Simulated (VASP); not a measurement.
# Cs2TlVF6 (Fm-3m) in VASP: single point with r2SCAN

Aim: the single point of Cs2TlVF6 with r2SCAN.

Everything below comes from runs of VASP 6.6.1. Logs are shortened: lines on timing, memory, paths and dates and some standing lists are left out, and cuts for length are marked.

### 1 The cell of the first run

The structure is cubic, space group Fm-3m (No. 225). The conventional cell has a = 9.252 Å, b = 9.252 Å, c = 9.252 Å, α = 90.00°, β = 90.00°, γ = 90.00°. V (site symmetry m-3m) has 6 F at 1.94 Å within 2.6 Å. Within 2.8 Å of F (site symmetry 4mm) lie 1 V at 1.94 Å and 1 Tl at 2.69 Å and 4 F at 2.74 Å. Cs (site symmetry -43m) has 12 F at 3.29 Å and 4 V at 4.01 Å and 4 Tl at 4.01 Å within 4.3 Å. Tl (site symmetry m-3m) has 6 F at 2.69 Å within 3.5 Å.

### 2 Single point, r2SCAN

POSCAR

```
Cs2TlVF6
1.0
    0.0000000000      4.6259460300      4.6259460300
    4.6259460300      0.0000000000      4.6259460300
    4.6259460300      4.6259460300      0.0000000000
V F Cs Tl
1 6 2 1
Direct
    0.0000000000      0.0000000000      0.0000000000
    0.7902193434      0.2097806566      0.2097806566
    0.2097806566      0.7902193434      0.2097806566
    0.2097806566      0.7902193434      0.7902193434
    0.7902193434      0.2097806566      0.7902193434
    0.2097806566      0.2097806566      0.7902193434
    0.7902193434      0.7902193434      0.2097806566
    0.2500000000      0.2500000000      0.2500000000
    0.7500000000      0.7500000000      0.7500000000
    0.5000000000      0.5000000000      0.5000000000
```

INCAR.step1

```
SYSTEM = Cs2TlVF6
PREC = Accurate ; ENCUT = 520
ISMEAR = 1 ; SIGMA = 0.1888
LREAL = .False. ; LASPH = .True.
NELM = 60 ; NBANDS = 54
GGA = PE ; ALGO = Normal
EDIFF = 1E-4 ; LWAVE = .True.
LCHARG = .False.
```

INCAR.step2

```
SYSTEM = Cs2TlVF6
PREC = Accurate ; ENCUT = 520
EDIFF = 1E-6 ; ISMEAR = 1
SIGMA = 0.1888 ; LREAL = .False.
LASPH = .True. ; NELM = 60
ALGO = Normal ; ISIF = 2
LWAVE = .False. ; LCHARG = .True.
METAGGA = R2SCAN ; LMIXTAU = .True.
LELF = .True. ; LVHAR = .True.
NBANDS = 54 ; ISTART = 1
```

KPOINTS

```
Automatic mesh
0
Gamma
  6 6 6
  0 0 0
```

Potentials or basis: VASP PAW PBE potentials, release 64 (V_sv, F, Cs_sv, Tl_d).

Launch:

```bash
$ cat potpaw_PBE.64/V_sv/POTCAR potpaw_PBE.64/F/POTCAR potpaw_PBE.64/Cs_sv/POTCAR potpaw_PBE.64/Tl_d/POTCAR > POTCAR
$ cp INCAR.step1 INCAR
$ mpirun -np 1 vasp_std > vasp.out
$ cp INCAR.step2 INCAR
$ mpirun -np 1 vasp_std > vasp.out
```

OUTCAR:

```text
SYSTEM = Cs2TlVF6
   PREC = Accurate
   ENCUT = 520
   EDIFF = 1E-6
   ISMEAR = 1
   LREAL = .False.
   LASPH = .True.
   NELM = 60
   ISIF = 2
   METAGGA = R2SCAN
   ISTART = 1

 ion  position               nearest neighbor table
   1  0.000  0.000  0.000-   2 1.94   3 1.94   4 1.94   5 1.94   6 1.94   7 1.94
   2  0.790  0.210  0.210-   1 1.94  10 2.69
   3  0.210  0.790  0.210-   1 1.94  10 2.69
   4  0.210  0.790  0.790-   1 1.94  10 2.69
   5  0.790  0.210  0.790-   1 1.94  10 2.69
   6  0.210  0.210  0.790-   1 1.94  10 2.69
   7  0.790  0.790  0.210-   1 1.94  10 2.69
   8  0.250  0.250  0.250-
   9  0.750  0.750  0.750-
  10  0.500  0.500  0.500-   2 2.69   3 2.69   4 2.69   5 2.69   6 2.69   7 2.69

  LATTYP: Found a face centered cubic cell.
 ALAT       =     9.2518920600

  Lattice vectors:

 A1 = (   0.0000000000,   4.6259460300,   4.6259460300)
 A2 = (   4.6259460300,   0.0000000000,   4.6259460300)
 A3 = (   4.6259460300,   4.6259460300,   0.0000000000)

Analysis of symmetry for initial positions (statically):
=====================================================================
 Subroutine PRICEL returns:
 Original cell was already a primitive cell.

 Routine SETGRP: Setting up the symmetry group for a
 face centered cubic supercell.

 Subroutine GETGRP returns: Found 48 space group operations
 (whereof 48 operations were pure point group operations)
 out of a pool of 48 trial point group operations.

The static configuration has the point symmetry O_h .

Analysis of symmetry for dynamics (positions and initial velocities):
=====================================================================
 Subroutine PRICEL returns:
 Original cell was already a primitive cell.

 Routine SETGRP: Setting up the symmetry group for a
 face centered cubic supercell.

 Subroutine GETGRP returns: Found 48 space group operations
 (whereof 48 operations were pure point group operations)
 out of a pool of 48 trial point group operations.

The dynamic configuration has the point symmetry O_h .

 Subroutine INISYM returns: Found 48 space group operations
 (whereof 48 operations are pure point group operations),
 and found     1 'primitive' translations

----------------------------------------------------------------------------------------

                                     Primitive cell

  volume of cell :     197.9847

  direct lattice vectors                    reciprocal lattice vectors
     0.000000000  4.625946030  4.625946030    -0.108085999  0.108085999  0.108085999
     4.625946030  0.000000000  4.625946030     0.108085999 -0.108085999  0.108085999
     4.625946030  4.625946030  0.000000000     0.108085999  0.108085999 -0.108085999

  length of vectors
     6.542075614  6.542075614  6.542075614     0.187210443  0.187210443  0.187210443

  position of ions in fractional coordinates (direct lattice)
     0.000000000  0.000000000  0.000000000
     0.790219343  0.209780657  0.209780657
     0.209780657  0.790219343  0.209780657
     0.209780657  0.790219343  0.790219343
     0.790219343  0.209780657  0.790219343
     0.209780657  0.209780657  0.790219343
     0.790219343  0.790219343  0.209780657
     0.250000000  0.250000000  0.250000000
     0.750000000  0.750000000  0.750000000
     0.500000000  0.500000000  0.500000000

  ion indices of the primitive-cell ions
   primitive index   ion index
                 1           1
                 2           2
                 3           3
                 4           4
                 5           5
                 6           6
                 7           7
                 8           8
                 9           9
                10          10

----------------------------------------------------------------------------------------

 KPOINTS: Automatic mesh

Automatic generation of k-mesh.
 Grid dimensions read from file:
 generate k-points for:    6    6    6

 Generating k-lattice:

  Cartesian coordinates                     Fractional coordinates (reciprocal lattice)
    -0.018014333  0.018014333  0.018014333     0.166666667  0.000000000  0.000000000
     0.018014333 -0.018014333  0.018014333     0.000000000  0.166666667  0.000000000
     0.018014333  0.018014333 -0.018014333     0.000000000  0.000000000  0.166666667

  Length of vectors
     0.031201740  0.031201740  0.031201740

  Shift w.r.t. Gamma in fractional coordinates (k-lattice)
     0.000000000  0.000000000  0.000000000

 Subroutine IBZKPT returns following result:
 ===========================================

 Found     16 irreducible k-points:

 Following reciprocal coordinates:
            Coordinates               Weight
  0.000000  0.000000  0.000000      1.000000
  0.166667  0.000000  0.000000      8.000000
  0.333333  0.000000  0.000000      8.000000
  0.500000  0.000000  0.000000      4.000000
  0.166667  0.166667  0.000000      6.000000
  0.333333  0.166667  0.000000     24.000000
[... 8 lines left out ...]
 -0.333333  0.333333  0.166667     24.000000
 -0.333333  0.500000  0.166667     12.000000
   k-points           NKPTS =     16   k-points in BZ     NKDIM =     16   number of bands    NBANDS=     54
   number of dos      NEDOS =    301   number of ions     NIONS =     10
   total plane-waves  NPLWV = 125000
   dimension x,y,z NGX =    50 NGY =   50 NGZ =   50
   dimension x,y,z NGXF=   100 NGYF=  100 NGZF=  100
   ions per type =               1   6   2   1
   NGX,Y,Z   is equivalent  to a cutoff of  12.71, 12.71, 12.71 a.u.
   NGXF,Y,Z  is equivalent  to a cutoff of  25.41, 25.41, 25.41 a.u.
 SYSTEM =  Cs2TlVF6
   PREC   = accura    normal or accurate (medium, high low for compatibility)
   ISTART =      1    job   : 0-new  1-cont  2-samecut
   ICHARG =      0    charge: 1-file 2-atom 10-const
   ISPIN  =      1    spin polarized calculation?
   LNONCOLLINEAR =      F non collinear calculations
   LSORBIT =      F    spin-orbit coupling
   LASPH  =      T    aspherical Exc in radial PAW
   ENCUT  =  520.0 eV  38.22 Ry    6.18 a.u.  12.16 12.16 12.16*2*pi/ulx,y,z
   NELM   =     60;   NELMIN=  2; NELMDL=  0     # of ELM steps
   EDIFF  = 0.1E-05   stopping-criterion for ELM
   LREAL  =      F    real-space projection
   EDIFFG = 0.1E-04   stopping-criterion for IOM
   NSW    =      0    number of steps for IOM
   IBRION =     -1    ionic relax: 0-MD 1-quasi-New 2-CG
   NFREE  =      0    steps in history (QN), initial steepest desc. (CG)
   ISIF   =      2    stress and relaxation
   ISYM   =      2    0-nonsym 1-usesym 2-fastsym
   POTIM  = 0.5000    time-step for ionic-motion
   TEBEG  =    0.0;   TEEND  =   0.0 temperature during run
   PSTRESS=    0.0 pullay stress
   NELECT =      86.0000    total number of electrons
   NUPDOWN=      -1.0000    fix difference up-down
   EMIN   =  10.00;   EMAX   =-10.00  energy-range for DOS
   EFERMI =   0.00;   METHOD = LEGACY
   ISMEAR =     1;   SIGMA  =   0.19  broadening in eV -4-tet -1-fermi 0-gaus
   EFERMI_NEDOS =   21; number of points for ismear=-14 and -15
   IALGO  =     38    algorithm
   IMIX   =      4    mixing-type and parameters
     AMIX     =   0.40;   BMIX     =  1.00
     AMIX_MAG =   1.60;   BMIX_MAG =  1.00
  volume/ion in A,a.u.               =      19.80       133.61
  Fermi-wavevector in a.u.,A,eV,Ry     =   1.239835  2.342948 20.914738  1.537190
  Thomas-Fermi vector in A             =   2.374301
   LORBIT       =      0    0 simple, 1 ext, 2 COOP (PROOUT), +10 PAW based schemes
   METAGGA = R2SCAN    functional components
   LHFCALC =     F    Hartree Fock is set to
   AEXX    =    0.0000 exact exchange contribution
   IVDW    =     0    specifies the selected vdW correction
   LEPSILON=     F    determine dielectric tensor
   LRPA    =     F    only Hartree local field effects (RPA)
 non-spin polarized calculation
 Methfessel and Paxton  Order N= 1 SIGMA  =   0.19
  energy-cutoff  :      520.00
  volume of cell :      197.98
 maximum number of plane-waves:      5365
 NGX is ok and might be reduce to    50
   NGX = 25   NGY = 25   NGZ = 25

 number of electron      86.0000005 magnetization

 Free energy of the ion-electron system (eV)
  ---------------------------------------------------
  ext. energy  EPLUGINS =         0.00000000
  ---------------------------------------------------
  free energy    TOTEN  =      -163.93371288 eV

  energy without entropy =     -163.79788788  energy(sigma->0) =     -163.88843788

 E-fermi :   4.0158     XC(G=0):  -9.4923

 val. band max:        4.0152685404   @ k =   0.5000   0.0000   0.0000
 cond. band min:       4.0206780963   @ k =   0.5000   0.5000   0.0000
 fundamental gap:      0.0054095559
 Fermi energy:         4.0157822206

 k-point     1 :       0.0000    0.0000    0.0000
  band No.  band energies     occupation
      1     -64.4451      2.00000
      2     -37.2282      2.00000
      3     -37.2282      2.00000
      4     -37.2281      2.00000
      5     -22.6770      2.00000
      6     -22.3206      2.00000
[... 46 lines left out ...]
     53       7.3059     -0.00000
     54       9.7604      0.00000

 k-point     2 :       0.1667    0.0000    0.0000
  band No.  band energies     occupation
      1     -64.4451      2.00000
      2     -37.2282      2.00000
      3     -37.2282      2.00000
      4     -37.2281      2.00000
      5     -22.6684      2.00000
      6     -22.3217      2.00000
[... 46 lines left out ...]
     53       7.8007      0.00000
     54       9.4075      0.00000
[... 739 lines left out ...]
     53       8.6078      0.00000
     54       8.9916      0.00000

 k-point    16 :      -0.3333    0.5000    0.1667
  band No.  band energies     occupation
      1     -64.4451      2.00000
      2     -37.2282      2.00000
      3     -37.2282      2.00000
      4     -37.2281      2.00000
      5     -22.6304      2.00000
      6     -22.3383      2.00000
[... 46 lines left out ...]
     53       8.6094      0.00000
     54       9.0853      0.00000

------------------------ aborting loop because EDIFF is reached ----------------------------------------

  FORCE on cell =-STRESS in cart. coord.  units (eV):
  Direction    XX          YY          ZZ          XY          YZ          ZX
  --------------------------------------------------------------------------------------
  -------------------------------------------------------------------------------------
  Total       -0.4445512     -0.4445512     -0.4445512     -0.0000000      0.0000000      0.0000000
  in kB       -3.5974994     -3.5974994     -3.5974994     -0.0000000      0.0000000      0.0000000
  external PRESSURE =      -3.5974994 kB  Pullay stress =       0.0000000 kB

 VOLUME and BASIS-vectors are now :
 -----------------------------------------------------------------------------
  energy-cutoff  :      520.00
  volume of cell :      197.98
      direct lattice vectors                 reciprocal lattice vectors
     0.000000000  4.625946030  4.625946030    -0.108085999  0.108085999  0.108085999
     4.625946030  0.000000000  4.625946030     0.108085999 -0.108085999  0.108085999
     4.625946030  4.625946030  0.000000000     0.108085999  0.108085999 -0.108085999

 POSITION                                       TOTAL-FORCE (eV/Angst)
 -----------------------------------------------------------------------------------
      0.00000      0.00000      0.00000        -0.000000     -0.000000      0.000000
      1.94087      4.62595      4.62595         0.095883     -0.000000      0.000000
      4.62595      1.94087      4.62595        -0.000000      0.095883      0.000000
      7.31102      4.62595      4.62595        -0.095883     -0.000000      0.000000
      4.62595      7.31102      4.62595        -0.000000     -0.095883      0.000000
      4.62595      4.62595      1.94087        -0.000000     -0.000000      0.095883
      4.62595      4.62595      7.31102        -0.000000     -0.000000     -0.095883
      2.31297      2.31297      2.31297        -0.000000     -0.000000      0.000000
      6.93892      6.93892      6.93892         0.000000      0.000000     -0.000000
      4.62595      4.62595      4.62595        -0.000000     -0.000000      0.000000
 -----------------------------------------------------------------------------------
    total drift:                               -0.000000     -0.000000     -0.000000

  FREE ENERGIE OF THE ION-ELECTRON SYSTEM (eV)
  ---------------------------------------------------
  free  energy   TOTEN  =      -163.9337128826 eV

  energy  without entropy=     -163.7978878772  energy(sigma->0) =     -163.88843788
```

It took 27 min on 1 thread of Oxide Virtual Turin-like, shared host; peak memory 0.44 GiB.

What came out:

```yaml
Free_energy: -163.9337 eV
Pressure: -0.4 GPa
Largest_force: 0.096 eV/Å
Band_gap_on_the_k_mesh: zero (filled and empty bands overlap)
```

Forces in eV/Å, atoms in the order of the input:
```
V    0.000  0.000  0.000
F    0.096  0.000  0.000
F    0.000  0.096  0.000
F   -0.096  0.000  0.000
F    0.000 -0.096  0.000
F    0.000  0.000  0.096
F    0.000  0.000 -0.096
Cs   0.000  0.000  0.000
Cs   0.000  0.000  0.000
Tl   0.000  0.000  0.000
```

Levels at points of the mesh, in eV from the Fermi level:
```
           k point  band 39  band 40  band 41  band 42  band 43  band 44  band 45  band 46
(0.00, 0.00, 0.00)    -5.87    -5.87    -5.87    -4.99     0.03     0.03     0.03     1.82
(0.50, 0.00, 0.00)    -5.94    -5.94    -5.93    -4.33     0.00     0.04     0.04     1.46
(0.50, 0.50, 0.00)    -5.96    -5.96    -5.88    -4.93     0.00     0.08     0.08     1.82
```

Caveat: the PAW data sets were made with another functional, which shifts forces and pressure a little; spin-orbit coupling is left out, which moves the levels of the heavy elements; the run has no spin polarisation; semilocal functionals often make such compounds metallic where correlation or magnetic order opens a gap, which also shifts bond lengths. With open d or f shells a metallic result of r2SCAN can be an artefact of self-interaction; +U or a hybrid may open a gap.
